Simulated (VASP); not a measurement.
A run of VASP 6.6.1:

The input INCAR:

```
ALGO = Normal
EDIFF = 1E-7
EDIFFG = -0.01
ENCUT = 600
GGA = PE
IBRION = 2
ISIF = 3
ISMEAR = -1
LASPH = T
LCHARG = F
LREAL = F
LWAVE = F
NELM = 100
NSW = 60
PREC = Accurate
SIGMA = 0.05
```

File KPOINTS:

```
k-points
0
Gamma
  9 9 7
```

File POSCAR:

```
TiPd
1.0
    2.8147090400      0.0000000000      0.0000000000
    0.0000000000      2.8147090400      0.0000000000
    0.0000000000      0.0000000000      3.8657642400
Pd Ti
1 1
Direct
    0.5000000000      0.5000000000      0.5000000000
    0.0000000000      0.0000000000      0.0000000000
```

Potentials or basis: VASP PAW PBE potentials, release 64 (Pd, Ti_sv).

Command:

```sh
$ cat potpaw_PBE.64/Pd/POTCAR potpaw_PBE.64/Ti_sv/POTCAR > POTCAR
$ mpirun -np 1 vasp_std > vasp.out
```

Hardware: 1 thread of Intel(R) Xeon(R) 6975P-C (Granite Rapids) (shared host).

Problem. How long does it take, and how much memory?

Solution. Run time: 39 s on 1 thread of Intel(R) Xeon(R) 6975P-C (Granite Rapids), with other jobs on the host, peak memory 0.18 GiB. Counts: scf iterations 51, k points 60, ion steps 5.
